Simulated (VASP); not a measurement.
# TiAu (Pm-3m) in VASP: further runs

Runs on TiAu. Level: PBEsol+D4. Tasks: single point.

Everything below comes from runs of VASP 6.6.1. Logs are shortened: lines on timing, memory, paths and dates and some standing lists are left out, and cuts for length are marked.

## 1. The structure

Symmetry: Pm-3m, No. 221, cubic system. Conventional cell: a = 3.147 Å, b = 3.147 Å, c = 3.147 Å, α = 90.00°, β = 90.00°, γ = 90.00°. Ti (site symmetry m-3m) has 8 Au at 2.73 Å as nearest neighbours. Au (site symmetry m-3m) is surrounded by 8 Ti at 2.73 Å.

Measurements of this composition are mostly on another form, of space group No. 51.

## 2. Single point, PBEsol+D4

INCAR reads:

```
SYSTEM = TiAu
ALGO = Normal
EDIFF = 1E-7
ENCUT = 520
GGA = PS
ISIF = 2
ISMEAR = -1
IVDW = 13
LASPH = .True.
LCHARG = .True.
LELF = .True.
LREAL = .False.
LVHAR = .True.
LWAVE = .False.
NBANDS = 18
NELM = 80
PREC = Accurate
SIGMA = 0.1
```

KPOINTS reads:

```
k-points
0
Gamma
  7 7 7
  0 0 0
```

POSCAR reads:

```
TiAu
1.0
    3.1474338504      0.0000000000      0.0000000000
    0.0000000000      3.1474338504      0.0000000000
    0.0000000000      0.0000000000      3.1474338504
Ti Au
1 1
Direct
    0.5000000000      0.5000000000      0.5000000000
    0.0000000000      0.0000000000      0.0000000000
```

Potentials or basis: VASP PAW PBE potentials, release 64 (Ti_sv, Au).

On the command line:

```console
$ cat potpaw_PBE.64/Ti_sv/POTCAR potpaw_PBE.64/Au/POTCAR > POTCAR
$ mpirun -np 1 vasp_std > vasp.out
```

OUTCAR:

```text
SYSTEM = TiAu
   EDIFF = 1E-7
   ENCUT = 520
   GGA = PS
   ISIF = 2
   ISMEAR = -1
   IVDW = 13
   LASPH = .True.
   LREAL = .False.
   NELM = 80
   PREC = Accurate

 ion  position               nearest neighbor table
   1  0.500  0.500  0.500-   2 2.73   2 2.73   2 2.73   2 2.73   2 2.73   2 2.73   2 2.73   2 2.73

   2  0.000  0.000  0.000-   1 2.73   1 2.73   1 2.73   1 2.73   1 2.73   1 2.73   1 2.73   1 2.73

  LATTYP: Found a simple cubic cell.
 ALAT       =     3.1474338504

  Lattice vectors:

 A1 = (   3.1474338504,   0.0000000000,   0.0000000000)
 A2 = (   0.0000000000,   3.1474338504,   0.0000000000)
 A3 = (   0.0000000000,   0.0000000000,   3.1474338504)

Analysis of symmetry for initial positions (statically):
=====================================================================
 Subroutine PRICEL returns:
 Original cell was already a primitive cell.

 Routine SETGRP: Setting up the symmetry group for a
 simple cubic supercell.

 Subroutine GETGRP returns: Found 48 space group operations
 (whereof 48 operations were pure point group operations)
 out of a pool of 48 trial point group operations.

The static configuration has the point symmetry O_h .

Analysis of symmetry for dynamics (positions and initial velocities):
=====================================================================
 Subroutine PRICEL returns:
 Original cell was already a primitive cell.

 Routine SETGRP: Setting up the symmetry group for a
 simple cubic supercell.

 Subroutine GETGRP returns: Found 48 space group operations
 (whereof 48 operations were pure point group operations)
 out of a pool of 48 trial point group operations.

The dynamic configuration has the point symmetry O_h .

 Subroutine INISYM returns: Found 48 space group operations
 (whereof 48 operations are pure point group operations),
 and found     1 'primitive' translations

----------------------------------------------------------------------------------------

                                     Primitive cell

  volume of cell :      31.1795

  direct lattice vectors                    reciprocal lattice vectors
     3.147433850  0.000000000  0.000000000     0.317719148  0.000000000  0.000000000
     0.000000000  3.147433850  0.000000000     0.000000000  0.317719148  0.000000000
     0.000000000  0.000000000  3.147433850     0.000000000  0.000000000  0.317719148

  length of vectors
     3.147433850  3.147433850  3.147433850     0.317719148  0.317719148  0.317719148

  position of ions in fractional coordinates (direct lattice)
     0.500000000  0.500000000  0.500000000
     0.000000000  0.000000000  0.000000000

  ion indices of the primitive-cell ions
   primitive index   ion index
                 1           1
                 2           2

----------------------------------------------------------------------------------------

 KPOINTS: k-points

Automatic generation of k-mesh.
 Grid dimensions read from file:
 generate k-points for:    7    7    7

 Generating k-lattice:

  Cartesian coordinates                     Fractional coordinates (reciprocal lattice)
     0.045388450  0.000000000  0.000000000     0.142857143  0.000000000  0.000000000
     0.000000000  0.045388450  0.000000000     0.000000000  0.142857143  0.000000000
     0.000000000  0.000000000  0.045388450     0.000000000  0.000000000  0.142857143

  Length of vectors
     0.045388450  0.045388450  0.045388450

  Shift w.r.t. Gamma in fractional coordinates (k-lattice)
     0.000000000  0.000000000  0.000000000

 Subroutine IBZKPT returns following result:
 ===========================================

 Found     20 irreducible k-points:

 Following reciprocal coordinates:
            Coordinates               Weight
  0.000000  0.000000  0.000000      1.000000
  0.142857  0.000000  0.000000      6.000000
  0.285714  0.000000  0.000000      6.000000
  0.428571  0.000000  0.000000      6.000000
  0.142857  0.142857  0.000000     12.000000
  0.285714  0.142857  0.000000     24.000000
[... 12 lines left out ...]
  0.428571  0.428571  0.285714     24.000000
  0.428571  0.428571  0.428571      8.000000
   k-points           NKPTS =     20   k-points in BZ     NKDIM =     20   number of bands    NBANDS=     18
   number of dos      NEDOS =    301   number of ions     NIONS =      2
   total plane-waves  NPLWV =  13824
   dimension x,y,z NGX =    24 NGY =   24 NGZ =   24
   dimension x,y,z NGXF=    48 NGYF=   48 NGZF=   48
   ions per type =               1   1
   NGX,Y,Z   is equivalent  to a cutoff of  12.68, 12.68, 12.68 a.u.
   NGXF,Y,Z  is equivalent  to a cutoff of  25.35, 25.35, 25.35 a.u.
 SYSTEM =  TiAu
   PREC   = accura    normal or accurate (medium, high low for compatibility)
   ISTART =      0    job   : 0-new  1-cont  2-samecut
   ICHARG =      2    charge: 1-file 2-atom 10-const
   ISPIN  =      1    spin polarized calculation?
   LNONCOLLINEAR =      F non collinear calculations
   LSORBIT =      F    spin-orbit coupling
   LASPH  =      T    aspherical Exc in radial PAW
   ENCUT  =  520.0 eV  38.22 Ry    6.18 a.u.   5.85  5.85  5.85*2*pi/ulx,y,z
   NELM   =     80;   NELMIN=  2; NELMDL= -5     # of ELM steps
   EDIFF  = 0.1E-06   stopping-criterion for ELM
   LREAL  =      F    real-space projection
   EDIFFG = 0.1E-05   stopping-criterion for IOM
   NSW    =      0    number of steps for IOM
   IBRION =     -1    ionic relax: 0-MD 1-quasi-New 2-CG
   NFREE  =      0    steps in history (QN), initial steepest desc. (CG)
   ISIF   =      2    stress and relaxation
   ISYM   =      2    0-nonsym 1-usesym 2-fastsym
   POTIM  = 0.5000    time-step for ionic-motion
   TEBEG  =    0.0;   TEEND  =   0.0 temperature during run
   PSTRESS=    0.0 pullay stress
   NELECT =      23.0000    total number of electrons
   NUPDOWN=      -1.0000    fix difference up-down
   EMIN   =  10.00;   EMAX   =-10.00  energy-range for DOS
   EFERMI =   0.00;   METHOD = LEGACY
   ISMEAR =    -1;   SIGMA  =   0.10  broadening in eV -4-tet -1-fermi 0-gaus
   EFERMI_NEDOS =   21; number of points for ismear=-14 and -15
   IALGO  =     38    algorithm
   IMIX   =      4    mixing-type and parameters
     AMIX     =   0.40;   BMIX     =  1.00
     AMIX_MAG =   1.60;   BMIX_MAG =  1.00
  volume/ion in A,a.u.               =      15.59       105.20
  Fermi-wavevector in a.u.,A,eV,Ry     =   1.479202  2.795287 29.770074  2.188039
  Thomas-Fermi vector in A             =   2.593389
   LORBIT       =      0    0 simple, 1 ext, 2 COOP (PROOUT), +10 PAW based schemes
   GGA     = PS    functional components
   LHFCALC =     F    Hartree Fock is set to
   AEXX    =    0.0000 exact exchange contribution
   IVDW    =    13    specifies the selected vdW correction
   LEPSILON=     F    determine dielectric tensor
   LRPA    =     F    only Hartree local field effects (RPA)
 non-spin polarized calculation
  energy-cutoff  :      520.00
  volume of cell :       31.18
 maximum number of plane-waves:       861
 NGX is ok and might be reduce to    24
   NGX = 11   NGY = 11   NGZ = 11

 number of electron      22.9999997 magnetization

 Free energy of the ion-electron system (eV)
  ---------------------------------------------------
  ext. energy  EPLUGINS =         0.00000000
  ---------------------------------------------------
  free energy    TOTEN  =       -12.90872478 eV

  energy without entropy =      -12.80068894  energy(sigma->0) =      -12.85470686

 E-fermi :  10.5842     XC(G=0): -12.8116

 val. band max:       10.5724082736   @ k =   0.2857   0.1429   0.1429
 cond. band min:      10.6315263888   @ k =   0.4286   0.2857   0.1429
 fundamental gap:      0.0591181153
 Fermi energy:        10.5842130480

 k-point     1 :       0.0000    0.0000    0.0000
  band No.  band energies     occupation
      1     -46.4767      2.00000
      2     -22.7525      2.00000
      3     -22.7525      2.00000
      4     -22.7525      2.00000
      5       1.2146      2.00000
      6       3.6424      2.00000
[... 10 lines left out ...]
     17      17.7359      0.00000
     18      17.7359      0.00000

 k-point     2 :       0.1429    0.0000    0.0000
  band No.  band energies     occupation
      1     -46.4733      2.00000
      2     -22.7898      2.00000
      3     -22.7506      2.00000
      4     -22.7506      2.00000
      5       1.6000      2.00000
      6       3.7605      2.00000
[... 10 lines left out ...]
     17      18.7943      0.00000
     18      18.7943      0.00000

 k-point     3 :       0.2857    0.0000    0.0000
  band No.  band energies     occupation
      1     -46.4656      2.00000
      2     -22.8727      2.00000
      3     -22.7465      2.00000
      4     -22.7465      2.00000
      5       2.5784      2.00000
      6       4.0538      2.00000
[... 10 lines left out ...]
     17      21.1309      0.00000
     18      21.1309      0.00000

 k-point     4 :       0.4286    0.0000    0.0000
  band No.  band energies     occupation
      1     -46.4594      2.00000
      2     -22.9385      2.00000
      3     -22.7432      2.00000
      4     -22.7432      2.00000
      5       3.4423      2.00000
      6       4.3267      2.00000
[... 291 lines left out ...]
      4     -22.8372      2.00000
      5       4.2102      2.00000
      6       4.6771      2.00000
[... 10 lines left out ...]
     17      17.1763      0.00000
     18      19.4073      0.00000

 k-point    19 :       0.4286    0.4286    0.2857
  band No.  band energies     occupation
      1     -46.4350      2.00000
      2     -22.8986      2.00000
      3     -22.8982      2.00000
      4     -22.8346      2.00000
      5       4.1019      2.00000
      6       4.6095      2.00000
[... 10 lines left out ...]
     17      15.9192      0.00000
     18      19.2524      0.00000

 k-point    20 :       0.4286    0.4286    0.4286
  band No.  band energies     occupation
      1     -46.4295      2.00000
      2     -22.8953      2.00000
      3     -22.8953      2.00000
      4     -22.8941      2.00000
      5       4.3154      2.00000
      6       4.4357      2.00000
[... 10 lines left out ...]
     17      18.0242      0.00000
     18      18.0242      0.00000

------------------------ aborting loop because EDIFF is reached ----------------------------------------

  DFT-D4 for vdW energy calculation

  Edisp (eV):   -0.54002

  FORCE on cell =-STRESS in cart. coord.  units (eV):
  Direction    XX          YY          ZZ          XY          YZ          ZX
  --------------------------------------------------------------------------------------
  -------------------------------------------------------------------------------------
  Total       1.89198     1.89198     1.89198     0.00000    -0.00000     0.00000
  in kB      97.22043    97.22043    97.22043     0.00000    -0.00000     0.00000
  external pressure =       97.22 kB  Pullay stress =        0.00 kB

 VOLUME and BASIS-vectors are now :
 -----------------------------------------------------------------------------
  energy-cutoff  :      520.00
  volume of cell :       31.18
      direct lattice vectors                 reciprocal lattice vectors
     3.147433850  0.000000000  0.000000000     0.317719148  0.000000000  0.000000000
     0.000000000  3.147433850  0.000000000     0.000000000  0.317719148  0.000000000
     0.000000000  0.000000000  3.147433850     0.000000000  0.000000000  0.317719148

 POSITION                                       TOTAL-FORCE (eV/Angst)
 -----------------------------------------------------------------------------------
      1.57372      1.57372      1.57372         0.000000      0.000000      0.000000
      0.00000      0.00000      0.00000         0.000000      0.000000      0.000000
 -----------------------------------------------------------------------------------
    total drift:                                0.000000      0.000000     -0.000000

  FREE ENERGIE OF THE ION-ELECTRON SYSTEM (eV)
  ---------------------------------------------------
  free  energy   TOTEN  =       -13.4487427358 eV

  energy  without entropy=      -13.3407068998  energy(sigma->0) =      -13.39472482
```

It took 4.9 s on 1 thread of Intel Xeon 6975P-C (Granite Rapids), shared host; peak memory 0.14 GiB.

Results:

```
Free energy                : -13.4487 eV
Pressure                   : 9.7 GPa
Band gap on the k mesh     : none (metal or under the smearing width)
Dispersion energy per atom : -0.270 eV
```

Caveat: the PAW data sets were made with another functional, which shifts forces and pressure a little; pairwise dispersion overbinds metals, which lowers pressure and volume. The run has no spin-orbit coupling, so splittings on Au are missing.

(Continued in part 2 of 2.)
